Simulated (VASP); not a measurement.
# GaSb: convergence, elastic tensor

GaSb, F-43m (no. 216), 2 atoms in the cell. PBE, elastic tensor by finite differences; PAW potentials Sb, Ga_d (PBE set). VASP 6.6.1.

Wanted: bulk modulus within 1.5 %; shear modulus within 3 %; lowest eigenvalue of the elastic tensor within 5 %.

Geometry: relaxed with this functional.

POSCAR:
```
GaSb
1.0
    0.0000000000      3.1085691529      3.1085691529
    3.1085691529      0.0000000000      3.1085691529
    3.1085691529      3.1085691529      0.0000000000
Sb Ga
1 1
Direct
    0.7500000000      0.7500000000      0.7500000000
    0.0000000000      0.0000000000      0.0000000000
```

The series start from Plane-wave cutoff (eV): 430; k mesh: 6x6x6; SCF threshold (eV): 1e-7; Displacements: NFREE 2, POTIM 0.015. Each series keeps the choices made before it, and each single choice may use up half of a tolerance.

On the elastic constants: by a convention, VASP's IBRION = 6 tables leave the cell's pressure out of the nine constants of the upper-left block (C11, C12, …, C33), while the moduli follow from the slopes of stress against strain, which include it. A cell that was relaxed at other settings is under some stress, which a low cutoff or a coarse mesh can make large. So each run's own pressure, from the first "in kB" line of its OUTCAR, was added to those nine before the moduli below were worked out. For the runs in the tables it lies between −1.1 and 0.35 GPa (negative under tension).

## Plane-wave cutoff (eV)

| Plane-wave cutoff (eV) | Bulk modulus (GPa) | Shear modulus (GPa) | Lowest eigenvalue of the elastic tensor (GPa) | Time (s) |
|---|---|---|---|---|
| 280 | 50.04 | 26.87 | 31.08 | 88 |
| 340 | 44.19 | 22.94 | 27.42 | 136 |
| 430 | 45.48 | 23.79 | 28.28 | 206 |
| 510 | 45.04 | 23.44 | 27.9 | 158 |
| 630 (reference) | 44.88 | 23.31 | 27.71 | 239 |

Chosen: 510, the loosest value from which every tighter one stays within half of the tolerance.

## k mesh

| k mesh | Bulk modulus (GPa) | Shear modulus (GPa) | Lowest eigenvalue of the elastic tensor (GPa) | Time (s) |
|---|---|---|---|---|
| 6x6x6 | 45.04 | 23.44 | 27.9 | 158 |
| 8x8x8 | 44.7 | 27.05 | 33.37 | 318 |
| 10x10x10 (reference) | 44.59 | 28.18 | 35.08 | 467 |

Chosen: 10x10x10; the next looser run is off by more than half of the tolerance, so convergence isn't shown beyond this value.

## SCF threshold (eV)

| SCF threshold (eV) | Bulk modulus (GPa) | Shear modulus (GPa) | Lowest eigenvalue of the elastic tensor (GPa) | Time (s) |
|---|---|---|---|---|
| 0.001 | 87.15 | 33.3 | 40.8 | 284 |
| 0.0001 | 52.21 | 30.54 | 38.83 | 316 |
| 1e-5 | 42.13 | 29.51 | 36.73 | 331 |
| 1e-7 (reference) | 44.59 | 28.18 | 35.08 | 467 |

Chosen: 1e-7; the next looser run is off by more than half of the tolerance, so convergence isn't shown beyond this value.

## Displacements

| Displacements | Bulk modulus (GPa) | Shear modulus (GPa) | Lowest eigenvalue of the elastic tensor (GPa) | Time (s) |
|---|---|---|---|---|
| NFREE 2, POTIM 0.015 | 44.59 | 28.18 | 35.08 | 467 |
| NFREE 4 | 44.64 | 28.02 | 34.8 | 907 |
| NFREE 1 | 43.39 | 28.68 | 35.23 | 257 |
| POTIM 0.005 | crashed | crashed | crashed | 130 |
| POTIM 0.03 | 44.69 | 28.75 | 35.99 | 518 |

Chosen: NFREE 2, POTIM 0.015; no other choice that stays within half of the tolerance saves 30 % of the time.

VASP's message at the runs that stop: IBZKPT: not all point group operations associated with the symmetry operators of the crystalline lattice are members of the point group of the reciprocal lattice.

## All choices together

| Input | Bulk modulus (GPa) | Shear modulus (GPa) | Lowest eigenvalue of the elastic tensor (GPa) | Time (s) |
|---|---|---|---|---|
| program defaults, k mesh 4x4x4 (naive) | 53.34 | 24.55 | 27.8 | 19 |
| chosen settings | 44.59 | 28.18 | 35.08 | 467 |
| reference settings throughout | 44.42 | 28.07 | 34.92 | 744 |

The chosen settings stay within the tolerance of the reference run, but the reference itself isn't shown to be converged in: k mesh, SCF threshold (eV).

## The input

INCAR:
```
ALGO     = Normal         # electronic algorithm
EDIFF    = 1E-7           # SCF threshold, eV
ENCUT    = 510            # plane-wave cutoff, eV
GGA      = PE             # functional
IBRION   = 6              # ionic algorithm
ISIF     = 3              # what is computed and relaxed
ISMEAR   = 0              # smearing method
KPAR     = 2            
LASPH    = T              # aspherical terms in the spheres
LCHARG   = F              # write CHGCAR
LREAL    = F              # projectors in reciprocal space
LWAVE    = F              # write WAVECAR
NELM     = 120            # most SCF steps
NFREE    = 2            
NSW      = 1              # ionic steps
POTIM    = 0.015          # step
PREC     = Accurate       # precision mode
SIGMA    = 0.02           # smearing width, eV
```

KPOINTS:
```
Automatic mesh
0
Gamma
  10 10 10
  0 0 0
```

Commands:
```
cat potpaw_PBE.64/Sb/POTCAR potpaw_PBE.64/Ga_d/POTCAR > POTCAR
mpirun -np 2 vasp_std > vasp.out
```

Limits: this mesh shows next to no band gap under this functional, though the smearing is one for insulators; the cell was relaxed beforehand at a higher cutoff and on a dense mesh; whether these settings would do for relaxing it wasn't tried.

The chosen input took VASP 6.6.1 467 s on 2 cores (Intel Xeon Platinum 8259CL @ 2.50GHz (Skylake/Cascade Lake)), a shared host.

## An input that fails: cutoff far too low

It runs to its end, but against the unchanged starting input it is off by 524 % in the bulk modulus, 567 % in the shear modulus, 472 % in the lowest eigenvalue of the elastic tensor.

Changes against the starting input:
```
- ENCUT = 430
+ ENCUT = 170
```
